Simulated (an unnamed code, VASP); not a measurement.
# Cross-check of Al50SO74 (partly crystallised Al2O3) between VASP and the unnamed code

Aim: how closely do two programs agree when they are given the same cell, functional and k mesh? Of the first pair: The structure shown is the start of the unnamed-code relaxation below; VASP solves that cell, so the two are compared at the walk's first step.

Main program and level: unnamed code; plane waves, with VASP 6.6.1 beside it; PBE.

## Step 1: The structure

The cell holds 125 atoms: 50 Al, 74 O and 1 S. Its edges and angles: a = 11.154 Å, b = 11.154 Å, c = 11.154 Å, α = 90.0°, β = 90.0°, γ = 90.0°. It derives from Al2O3 (partly crystallised Al2O3). As first built, before any earlier steps moved the atoms or strained the cell (in the runner's words): 125 atoms (50 Al, 75 O) placed at random at 3.05 g/cm^3, melted at 4500 K for 20 ps at fixed volume with the Morse and Coulomb pair potential with partial charges (Pedone, Malavasi, Menziani, Cormack and Segre, J. Phys. Chem. B 110, 11780 (2006)). Quenched from 4500 K to 300 K at 10 K/ps and fixed volume, held 5 ps. Nearest the centre at fractional (0.819, 0.451, 0.385): S125 at 0.00 Å, Al21 at 1.78 Å, Al20 at 1.85 Å, Al26 at 2.03 Å, O113 at 2.72 Å, O122 at 2.79 Å, O80 at 2.80 Å, O89 at 2.97 Å.

## Step 2: unnamed code: relaxation, PBE

The unnamed code runs on its default PAW (the set named soft_2) files.

The two programs are compared at the cell with which this relaxation starts, whose forces are those of its first step.

input.yaml

```yaml
crystal:
  lattice:
    - [11.1542, 0.0, 0.0]
    - [0.0, 11.1542, 0.0]
    - [0.0, 0.0, 11.1542]
  atoms:
    - { symbol: Al, position: [0.8995, 0.10888, 0.5628] }
    - { symbol: Al, position: [0.89552, 0.94146, 0.76363] }
    - { symbol: Al, position: [0.84761, 0.8113, 0.50986] }
    - { symbol: Al, position: [0.59974, 0.79592, 0.3883] }
[... 8 atom lines left out ...]
    - { symbol: Al, position: [0.94898, 0.63125, 0.6908] }
[... 3 atom lines left out ...]
    - { symbol: Al, position: [0.58341, 0.09188, 0.43457] }
    - { symbol: Al, position: [0.1765, 0.2827, 0.32239] }
    - { symbol: Al, position: [0.95281, 0.5958, 0.14956] }
    - { symbol: Al, position: [0.69331, 0.5186, 0.30075], spin: 0.6 }
    - { symbol: Al, position: [0.93286, 0.55006, 0.43624], spin: 0.6 }
    - { symbol: Al, position: [0.20645, 0.60154, 0.29154] }
[... 1 atom line left out ...]
    - { symbol: Al, position: [0.40508, 0.43341, 0.23942] }
[... 1 atom line left out ...]
    - { symbol: Al, position: [0.86615, 0.27634, 0.37169], spin: 0.6 }
    - { symbol: Al, position: [0.96166, 0.29011, 0.13332] }
    - { symbol: Al, position: [0.4336, 0.28913, 0.44283] }
[... 2 atom lines left out ...]
    - { symbol: Al, position: [0.69002, 0.70224, 0.10463] }
[... 3 atom lines left out ...]
    - { symbol: Al, position: [0.01375, 0.80035, 0.31323] }
[... 1 atom line left out ...]
    - { symbol: Al, position: [0.97936, 0.36833, 0.63616] }
[... 1 atom line left out ...]
    - { symbol: Al, position: [0.18269, 0.55322, 0.57627] }
[... 1 atom line left out ...]
    - { symbol: Al, position: [0.63174, 0.26696, 0.23727] }
[... 6 atom lines left out ...]
    - { symbol: Al, position: [0.43585, 0.60949, 0.4306] }
[... 2 atom lines left out ...]
    - { symbol: O, position: [0.83609, 0.10514, 0.4081] }
    - { symbol: S, position: [0.81879, 0.45127, 0.38531], spin: 0.6 }
[... 3 atom lines left out ...]
    - { symbol: O, position: [0.39024, 0.27519, 0.27627] }
    - { symbol: O, position: [0.67789, 0.81959, 0.53503] }
[... 4 atom lines left out ...]
    - { symbol: O, position: [0.30099, 0.29044, 0.87458] }
[... 4 atom lines left out ...]
    - { symbol: O, position: [0.30685, 0.94424, 0.88378] }
[... 3 atom lines left out ...]
    - { symbol: O, position: [0.55279, 0.12966, 0.19958] }
[... 3 atom lines left out ...]
    - { symbol: O, position: [0.24846, 0.25799, 0.46573] }
[... 3 atom lines left out ...]
    - { symbol: O, position: [0.20398, 0.13398, 0.25347] }
    - { symbol: O, position: [0.9982, 0.44621, 0.13527] }
[... 2 atom lines left out ...]
    - { symbol: O, position: [0.38146, 0.96475, 0.23321] }
[... 3 atom lines left out ...]
    - { symbol: O, position: [0.74129, 0.10746, 0.9466] }
[... 1 atom line left out ...]
    - { symbol: O, position: [0.62785, 0.07532, 0.59051] }
[... 4 atom lines left out ...]
    - { symbol: O, position: [0.27177, 0.456, 0.66981] }
[... 4 atom lines left out ...]
    - { symbol: O, position: [0.87634, 0.32726, 0.94095] }
[... 1 atom line left out ...]
    - { symbol: O, position: [0.33425, 0.11683, 0.05508] }
[... 3 atom lines left out ...]
    - { symbol: O, position: [0.55654, 0.6267, 0.04128] }
[... 1 atom line left out ...]
    - { symbol: O, position: [0.0909, 0.29184, 0.72365] }
[... 3 atom lines left out ...]
    - { symbol: O, position: [0.9086, 0.11551, 0.74701] }
    - { symbol: O, position: [0.01157, 0.6251, 0.31804] }
    - { symbol: O, position: [0.5855, 0.4225, 0.22602] }
    - { symbol: O, position: [0.7946, 0.27233, 0.22125] }
[... 4 atom lines left out ...]
    - { symbol: O, position: [0.32675, 0.69499, 0.79297] }
[... 2 atom lines left out ...]
    - { symbol: O, position: [0.61859, 0.95869, 0.35072] }
[... 2 atom lines left out ...]
    - { symbol: O, position: [0.07591, 0.93399, 0.73327] }
magnetization:
  spin_polarized: true
kpoints:
  mp_grid: { grid: [1, 1, 1] }
hamiltonian:
  xc: pbe
scf:
  occupations: { method: fermi_dirac, width: 0.025 }
  lower_state_search: "off"
output:
  forces: true
  eigenvalues: true
relax:
  f_tol: 0.05
  max_steps: 90
```

Command:

```bash
> dft run input.yaml --threads 4 --pin off --max-ram 8192MiB --backend cpu --events-out ev --progress --plain --runs-dir out
```

Numbers of over 12 decimals in the logs are rounded to 6 here.

What it wrote:

```text
Engine: dft, x86_64-unknown-linux-gnu
Pseudopotentials: kind: paw
Pseudopotential: Al, paw, valence charge 3, recommended cutoff 420 eV (normal), Al.paw
Pseudopotential: O, paw, valence charge 6, recommended cutoff 420 eV (normal), O.paw
Pseudopotential: S, paw, valence charge 6, recommended cutoff 420 eV (normal), S.paw
Functional definition: PBE
  parameter kappa = 0.804
  parameter beta = 0.066725
  exchange = pbe_x(kappa = kappa, mu = beta*pi^2/3)
  correlation = pbe_c(beta = beta)
Crystal: 125 atoms, lattice volume = 1387.763 Å³
Basis set: ecut = 420 eV, 27201 PW (Γ), exchange–correlation on 150×150×150 points (8 copies of the dense FFT grid, shifted against one another)
Bands: 427, of which v1, the nominal top of the filled ones, is band 300 counted from 1 (299 counted from 0)
Symmetry: 1 space group operations
Space group: P1 (ITA 1), of the structure as read, at distance tolerance 1.1e-4 Å
Magnetic group: BNS 1.1 (UNI 1), of the structure as read, at distance tolerance 1.1e-4 Å
k-points: 1
Non-local potential: Al, projectors of the file, l = 0: 2, l = 1: 2, l = 2: 1
Non-local potential: O, projectors of the file, l = 0: 2, l = 1: 2, l = 2: 1
Non-local potential: S, projectors of the file, l = 0: 2, l = 1: 2, l = 2: 2
PAW form: soft (Blöchl's): semilocal exchange-correlation on the pseudo side does not see the compensation charge
PAW one-centre angular grid: Al, 110 points (default); XC on 64 Gauss nodes
PAW one-centre angular grid: O, 110 points (default); XC on 64 Gauss nodes
PAW one-centre angular grid: S, 110 points (default); XC on 64 Gauss nodes
Initial density: superposition of atomic densities (chi_scale 0.1, normalization cell, long waves kept (reshape's long-wave potential 0.30 eV rms))
Starting moments: Σ|m| = 2.4 μB on 4 of 125 sites
Initial wavefunctions: pseudopotential atomic-orbital guess
Functional: x = pbe(κ = 0.804, μ = 0.219515), c = pbe(β = 0.066725)
SCF iter   1: F=—  HF=-69995.138511 eV  |F-HF|=—  |Δ(HF+E_count)|=         —  Δρ=6.02e-2 (↑5.95e-2 ↓6.02e-2)  dr2=2.11e2  dr2_m=1.95e-1  M=0.000 μB ∫|m|=0.289 μB  β_m=0.30  ethr=3.10e-3  ⟨swp⟩=6.5  Hψ=3898  notcnv=0  defer=61
preconditioner: auto → Resta (q_TF=auto, 2.372 Å⁻¹)  ε∞=3.2  [insulator: Δε(μ)=5.270 eV  Ē_g=16.589 eV  σ=0.025 eV  W_gap=1.00  n_scr=304 (ndim 8)  ℏωp=24.4 eV  f_vac=0.010  D(μ)=0.00/eV (n_scr^D=0)  ε∞_Penn≈3.2]
spin=Collinear: Resta preconditioning applied to the charge; magnetization (m = ρ↑ − ρ↓) channel mixes plain (no charge-response kernel on spin).
SCF iter   2: F=—  HF=-69947.455163 eV  |F-HF|=—  |Δ(HF+E_count)|=    4.77e1  Δρ=2.74e-2 (↑2.67e-2 ↓2.74e-2)  dr2=4.74e1  dr2_m=9.49e-2  M=0.000 μB ∫|m|=0.258 μB  β_m=0.30  ethr=3.10e-3  ⟨swp⟩=2.0  Hψ=1600  notcnv=0  defer=236
SCF iter   3: F=—  HF=-69936.974689 eV  |F-HF|=—  |Δ(HF+E_count)|=    1.05e1  Δρ=1.60e-2 (↑1.57e-2 ↓1.60e-2)  dr2=7.70e0  dr2_m=4.68e-2  M=0.000 μB ∫|m|=0.215 μB  β_m=0.30  ethr=3.10e-3  ⟨swp⟩=3.5  Hψ=1249  notcnv=0  defer=236
SCF iter   4: F=—  HF=-69936.299570 eV  |F-HF|=—  |Δ(HF+E_count)|=   6.75e-1  Δρ=2.99e-3 (↑2.99e-3 ↓2.63e-3)  dr2=2.45e-1  dr2_m=2.29e-2  M=0.000 μB ∫|m|=0.158 μB  β_m=0.30  ethr=1.28e-3  ⟨swp⟩=2.5  Hψ=1459  notcnv=0  defer=238
SCF iter   5: F=—  HF=-69936.394956 eV  |F-HF|=—  |Δ(HF+E_count)|=   9.54e-2  Δρ=1.94e-3 (↑1.94e-3 ↓1.60e-3)  dr2=9.37e-2  dr2_m=1.17e-2  M=0.000 μB ∫|m|=0.121 μB  β_m=0.30  ethr=4.08e-5  ⟨swp⟩=2.0  Hψ=1084  notcnv=0  defer=238
SCF iter   6: F=—  HF=-69936.463475 eV  |F-HF|=—  |Δ(HF+E_count)|=   6.85e-2  Δρ=9.11e-4 (↑9.11e-4 ↓8.90e-4)  dr2=1.33e-2  dr2_m=6.00e-3  M=0.000 μB ∫|m|=0.094 μB  β_m=0.30  ethr=1.56e-5  ⟨swp⟩=3.0  Hψ=1092  notcnv=0  defer=238
Mixer restart at iter 6: flushing history
spin-set hold released at iteration 6 (site moments contracting): the magnetisation degrees of freedom join the quasi-Newton model from the next iteration; the mixer history was flushed
SCF iter   7: F=—  HF=-69936.472633 eV  |F-HF|=—  |Δ(HF+E_count)|=   9.16e-3  Δρ=6.58e-4 (↑6.58e-4 ↓6.43e-4)  dr2=7.84e-3  dr2_m=3.13e-3  M=0.000 μB ∫|m|=0.073 μB  β_m=0.65  ethr=2.21e-6  ⟨swp⟩=1.0  Hψ=854  notcnv=0  defer=238
SCF iter   8: F=—  HF=-69936.491222 eV  |F-HF|=—  |Δ(HF+E_count)|=   1.86e-2  Δρ=1.83e-4 (↑1.63e-4 ↓1.83e-4)  dr2=1.44e-3  dr2_m=6.46e-5  M=0.000 μB ∫|m|=0.015 μB  β_m=0.62  ethr=1.31e-6  ⟨swp⟩=2.0  Hψ=1230  notcnv=0  defer=238
SCF iter   9: F=—  HF=-69936.492156 eV  |F-HF|=—  |Δ(HF+E_count)|=   9.34e-4  Δρ=6.82e-5 (↑6.82e-5 ↓6.19e-5)  dr2=1.88e-4  dr2_m=3.07e-5  M=0.000 μB ∫|m|=0.004 μB  β_m=0.81  ethr=2.40e-7  ⟨swp⟩=2.0  Hψ=1097  notcnv=0  defer=238
SCF iter  10: F=—  HF=-69936.492405 eV  |F-HF|=—  |Δ(HF+E_count)|=   2.49e-4  Δρ=3.06e-5 (↑3.06e-5 ↓3.04e-5)  dr2=4.01e-5  dr2_m=3.74e-7  M=0.000 μB ∫|m|=0.001 μB  β_m=0.68  ethr=3.14e-8  ⟨swp⟩=2.0  Hψ=1088  notcnv=0  defer=238
[...]
- { symbol: Al, position: [0.951212, 0.595627, 0.149576] }
    - { symbol: Al, position: [0.675391, 0.526903, 0.290146] }
    - { symbol: Al, position: [0.941012, 0.560045, 0.444465] }
    - { symbol: Al, position: [0.205236, 0.602584, 0.290508] }
    - { symbol: Al, position: [0.448792, 0.700858, 0.138760] }
    - { symbol: Al, position: [0.400742, 0.433168, 0.237778] }
    - { symbol: Al, position: [0.732578, 0.748599, 0.836122] }
    - { symbol: Al, position: [0.875097, 0.258719, 0.369350] }
    - { symbol: Al, position: [0.962130, 0.289352, 0.129114] }
    - { symbol: Al, position: [0.430335, 0.289137, 0.442552] }
    - { symbol: Al, position: [0.574168, 0.116983, 0.952658] }
    - { symbol: Al, position: [0.105509, 0.121877, 0.726731] }
    - { symbol: Al, position: [0.688395, 0.707093, 0.102827] }
    - { symbol: Al, position: [0.848894, 0.029696, 0.035652] }
    - { symbol: Al, position: [0.220388, 0.194671, 0.975651] }
    - { symbol: Al, position: [0.436875, 0.457761, 0.668891] }
    - { symbol: Al, position: [0.014116, 0.801922, 0.311319] }
    - { symbol: Al, position: [0.358895, 0.950457, 0.040910] }
    - { symbol: Al, position: [0.983607, 0.368547, 0.635631] }
    - { symbol: Al, position: [0.088761, 0.048959, 0.177608] }
    - { symbol: Al, position: [0.187351, 0.555809, 0.578913] }
    - { symbol: Al, position: [0.941465, 0.763339, 0.969358] }
    - { symbol: Al, position: [0.633148, 0.266970, 0.237190] }
    - { symbol: Al, position: [0.838790, 0.978982, 0.301712] }
    - { symbol: Al, position: [0.100319, 0.925355, 0.564315] }
    - { symbol: Al, position: [0.191067, 0.651689, 0.841670] }
    - { symbol: Al, position: [0.868398, 0.480051, 0.899189] }
    - { symbol: Al, position: [0.169720, 0.773716, 0.102216] }
    - { symbol: Al, position: [0.385474, 0.00631205, 0.759501] }
    - { symbol: Al, position: [0.431625, 0.611516, 0.429198] }
    - { symbol: Al, position: [0.311555, 0.875483, 0.350802] }
    - { symbol: Al, position: [0.588421, 0.972421, 0.181744] }
    - { symbol: O, position: [0.839602, 0.099152, 0.410269] }
    - { symbol: S, position: [0.784871, 0.439716, 0.432179] }
    - { symbol: O, position: [0.595368, 0.637472, 0.372072] }
    - { symbol: O, position: [0.894802, 0.747397, 0.792093] }
    - { symbol: O, position: [0.769414, 0.778588, 0.990644] }
    - { symbol: O, position: [0.380144, 0.275003, 0.276109] }
    - { symbol: O, position: [0.677301, 0.821279, 0.533532] }
    - { symbol: O, position: [0.599187, 0.243661, 0.396399] }
    - { symbol: O, position: [0.472585, 0.888607, 0.681284] }
    - { symbol: O, position: [0.351936, 0.429778, 0.075552] }
    - { symbol: O, position: [0.171630, 0.502148, 0.903328] }
    - { symbol: O, position: [0.302254, 0.290501, 0.874356] }
    - { symbol: O, position: [0.990165, 0.762041, 0.134859] }
    - { symbol: O, position: [0.508448, 0.105178, 0.799187] }
    - { symbol: O, position: [0.431533, 0.786359, 0.411286] }
    - { symbol: O, position: [0.732425, 0.560294, 0.873832] }
    - { symbol: O, position: [0.307586, 0.943752, 0.882655] }
    - { symbol: O, position: [0.213628, 0.435432, 0.263706] }
    - { symbol: O, position: [0.876933, 0.945057, 0.600317] }
    - { symbol: O, position: [0.478246, 0.463376, 0.831445] }
    - { symbol: O, position: [0.550577, 0.132299, 0.195827] }
    - { symbol: O, position: [0.460436, 0.605165, 0.600659] }
    - { symbol: O, position: [0.937947, 0.931944, 0.933087] }
    - { symbol: O, position: [0.070985, 0.086064, 0.565229] }
    - { symbol: O, position: [0.246457, 0.258767, 0.466546] }
[...]
- { symbol: O, position: [0.421159, 0.114661, 0.459276] }
    - { symbol: O, position: [0.330690, 0.693943, 0.796624] }
    - { symbol: O, position: [0.049943, 0.479492, 0.534230] }
    - { symbol: O, position: [0.337188, 0.788727, 0.073058] }
    - { symbol: O, position: [0.616832, 0.960971, 0.349622] }
    - { symbol: O, position: [0.912262, 0.263271, 0.543517] }
    - { symbol: O, position: [0.581605, 0.705233, 0.800083] }
    - { symbol: O, position: [0.077824, 0.930505, 0.734628] }
```

The job ended after 3.2 min (4 threads of Intel Xeon 6975P-C (Granite Rapids), shared host; peak memory 3.2 GiB).

## Step 3: VASP: single point, PBE, start cell, pair 1

The same cell, functional, mesh and smearing now go to VASP, with its own data sets.

Lines of VASP's logs that name or quote its potential files are left out.

INCAR

```
SYSTEM = Al50SO74
PREC = Accurate
ENCUT = 520
EDIFF = 1E-06
NELM = 200
ISMEAR = -1
SIGMA = 0.025
LREAL = Auto
ALGO = Normal
GGA = PE
NBANDS = 400
ISPIN = 2
MAGMOM = 0 -0 -0 0 -0 0 0 0 0 0 -0 0 -0 -0 -0 -0 0 0 -0 0 0 0 -0 0 -0 -0 0 0 0 0 -0 -0 -0 -0 0 -0 0 -0 0 -0 0 -0 0 -0 0 -0 -0 0 -0 -0 0 0 0 0 0 -0 0 -0 0 0 0 0 -0 -0 -0 -0 -0 -0 0 -0 -0 0 -0 -0 0 -0 0 0 -0 -0 0 -0 0 -0 0 0 0 -0 0 0 0 -0 -0 0 -0 -0 0 0 0 0 -0 0 0 0 0 0 -0 -0 0 -0 -0 -0 0 0 0 -0 -0 0 -0 -0 -0 -0 0 0 -0
LORBIT = 11
LWAVE = .FALSE.
LCHARG = .FALSE.
ISIF = 2
LASPH = .TRUE.
GGA_COMPAT = .FALSE.
NCORE = 4
```

POSCAR

```
Al50SO74
1.0
   11.1542000000      0.0000000000      0.0000000000
    0.0000000000     11.1542000000      0.0000000000
    0.0000000000      0.0000000000     11.1542000000
Al O S
50 74 1
Direct
    0.8994997400      0.1088827527      0.5628014560
    0.8955191766      0.9414570296      0.7636316365
    0.8476089724      0.8112997795      0.5098617561
    0.5997382152      0.7959244052      0.3883021642
[... 8 atom lines left out ...]
    0.9489788600      0.6312510086      0.6907980850
[... 3 atom lines left out ...]
    0.5834125262      0.0918757060      0.4345717308
    0.1764985387      0.2827006867      0.3223897725
    0.9528070144      0.5958024780      0.1495580140
    0.6933083502      0.5186028581      0.3007477004
    0.9328593714      0.5500618601      0.4362392641
    0.2064513815      0.6015402270      0.2915404063
[... 1 atom line left out ...]
    0.4050761148      0.4334062506      0.2394165426
[... 1 atom line left out ...]
    0.8661490739      0.2763443367      0.3716895878
    0.9616556992      0.2901059691      0.1333219774
    0.4336034857      0.2891287587      0.4428287103
[... 2 atom lines left out ...]
    0.6900181098      0.7022377221      0.1046332323
[... 3 atom lines left out ...]
    0.0137526672      0.8003532302      0.3132273045
[... 1 atom line left out ...]
    0.9793620340      0.3683276255      0.6361639562
[... 1 atom line left out ...]
    0.1826935146      0.5532176221      0.5762672357
[... 1 atom line left out ...]
    0.6317440964      0.2669577379      0.2372738520
[... 6 atom lines left out ...]
    0.4358537591      0.6094923885      0.4306001327
[... 2 atom lines left out ...]
    0.8360886482      0.1051442506      0.4080973983
    0.6064442094      0.6307668860      0.3784314429
[... 3 atom lines left out ...]
    0.6778881498      0.8195926198      0.5350271647
    0.6072510803      0.2457728927      0.3993114701
[... 4 atom lines left out ...]
    0.9919223252      0.7624392605      0.1346219361
[... 4 atom lines left out ...]
    0.2147890481      0.4339441645      0.2650033171
[... 3 atom lines left out ...]
    0.4615212207      0.6040863531      0.6017643578
[... 3 atom lines left out ...]
    0.4307615069      0.4479209625      0.4130372416
[... 3 atom lines left out ...]
    0.9981979882      0.4462086030      0.1352674329
    0.7821269118      0.6034229259      0.1886733248
[... 2 atom lines left out ...]
    0.4813343853      0.3121425113      0.6140556920
[... 3 atom lines left out ...]
    0.9228093454      0.4802137312      0.7413261372
[... 1 atom line left out ...]
    0.8752308547      0.6528392892      0.5499722078
[... 4 atom lines left out ...]
    0.7029818364      0.2682756271      0.7493589859
[... 4 atom lines left out ...]
    0.8362410572      0.8262806835      0.3507378387
[... 1 atom line left out ...]
    0.9374226749      0.6010202435      0.9809757759
[... 3 atom lines left out ...]
    0.5836904484      0.7931810439      0.1941421169
[... 1 atom line left out ...]
    0.0139230066      0.2746499077      0.3022000681
[... 3 atom lines left out ...]
    0.0115741156      0.6251008589      0.3180416345
    0.5855014255      0.4224955622      0.2260224848
    0.7945975507      0.2723279124      0.2212529809
    0.0246633555      0.8176023381      0.4796489215
[... 4 atom lines left out ...]
    0.0440910150      0.4759014542      0.5304997221
[... 2 atom lines left out ...]
    0.8965412132      0.2727313478      0.5416614369
[... 2 atom lines left out ...]
    0.8187857489      0.4512739596      0.3853077764
```

KPOINTS

```
Automatic mesh
0
Gamma
1 1 1
0 0 0
```

The projector-augmented-wave data sets are Al, O and S (PBE family, release 64).

Command:

```bash
> mpirun -np 16 vasp_gam
```

What it wrote:

```text
[banner, memory and clock lines left out]
running   16 mpi-ranks, on    1 nodes
[...]
LDA part: xc-table for (Slater+PW92), standard interpolation
 POSCAR, INCAR and KPOINTS ok, starting setup
[...]
entering main loop
       N       E                     dE             d eps       ncg     rms          rms(c)
DAV:   1     0.493607614599E+04    0.49361E+04   -0.35026E+05  1632   0.148E+03
DAV:   2    -0.602920616001E+03   -0.55390E+04   -0.53361E+04  1968   0.350E+02
DAV:   3    -0.102946617314E+04   -0.42655E+03   -0.42329E+03  1920   0.101E+02
DAV:   4    -0.103698629905E+04   -0.75201E+01   -0.74929E+01  1920   0.148E+01
[...]
DAV:  18    -0.913536679042E+03    0.14898E-05   -0.17206E-05  1920   0.114E-02    0.983E-03
DAV:  19    -0.913536679227E+03   -0.18510E-06   -0.12808E-05  1888   0.758E-03    0.426E-03
DAV:  20    -0.913536679096E+03    0.13120E-06   -0.10753E-06  1256   0.268E-03
   1 F= -.91353668E+03 E0= -.91353668E+03  d E =-.107326E-11  mag=    -0.0000
```

Hardware: 16 MPI ranks of Intel Xeon Platinum 8259CL at 2.50GHz (Skylake/Cascade Lake), shared host.

From OUTCAR (step 3):

```text
 magnetization (x)
# of ion       s       p       d       tot
------------------------------------------
    1       -0.000  -0.000   0.000  -0.000
    2       -0.000  -0.000   0.000  -0.000
    3        0.000   0.000   0.000   0.000
    4       -0.000  -0.000   0.000  -0.000
    5        0.000   0.000   0.000   0.000
    6        0.000   0.000   0.000   0.000
    7        0.000  -0.000   0.000  -0.000
    8       -0.000  -0.000   0.000  -0.000
    9       -0.000   0.000   0.000  -0.000
   10       -0.000  -0.000   0.000  -0.000
   11        0.000   0.000   0.000   0.000
   12        0.000   0.000   0.000   0.000
   13        0.000   0.000   0.000   0.000
[...]
--------------------------------------------------
tot          0.000   0.000   0.000   0.000

[... 2 further parts left out ...]
[key lines of the parts left out:]
E-fermi :   4.8416
```

The run ends at a pressure of -2.97 GPa, with forces up to 14 eV/Å.

## Step 4: Comparison

Known differences besides the potentials themselves: the cutoff is 420 eV in the unnamed code and 520 eV in VASP (PREC = Accurate, projectors in real space). Total energies have different zeros and are not compared.

Forces on 7 of the 125 atoms, those with the largest forces and the largest differences (eV/Å; atoms numbered as in POSCAR):

| atom | unnamed code x, y, z | VASP x, y, z |
| --- | --- | --- |
| Al20 | -8.232, 4.677, -5.612 | -8.163, 4.645, -5.568 |
| Al21 | 9.837, 8.632, 4.362 | 9.752, 8.550, 4.325 |
| Al26 | 1.643, -5.602, -0.436 | 1.637, -5.562, -0.413 |
| O80 | -0.083, 0.269, -0.348 | -0.068, 0.267, -0.348 |
| O89 | 0.076, 0.297, 0.222 | 0.082, 0.315, 0.225 |
| O122 | 0.118, -0.284, 0.284 | 0.116, -0.289, 0.278 |
| S125 | -3.630, -7.840, 2.023 | -3.614, -7.791, 2.017 |

The forces differ by 12 meV/Å r.m.s., which is 1.1 % of the r.m.s. force of 1.057 eV/Å (both taken over all components). Moments aren't recorded for both runs of this pair, so they may hold unlike magnetic states.

## Step 5: unnamed code: relaxation, PBE

This run makes the geometry at which the two programs are then compared.

The structure compared here is the end of the unnamed-code relaxation.

This is the run of step 2 again, met here at its other cell.

[end of part 1 of 2]

[Lines on the potential files, build, host, timing and source positions are cut from VASP's logs without a mark.]

[Logs are printed without paths, hosts, clocks, repeated set-up lines and the standing remarks that a program may print on its own settings, such as how far it seeks lower states.]

[Hosts, paths, dates, database ids (printed as entryN), source tags and the programs' standing remarks are cut or masked in the printed files.]

[VASP runs that did not converge can be left out without a line of their own.]
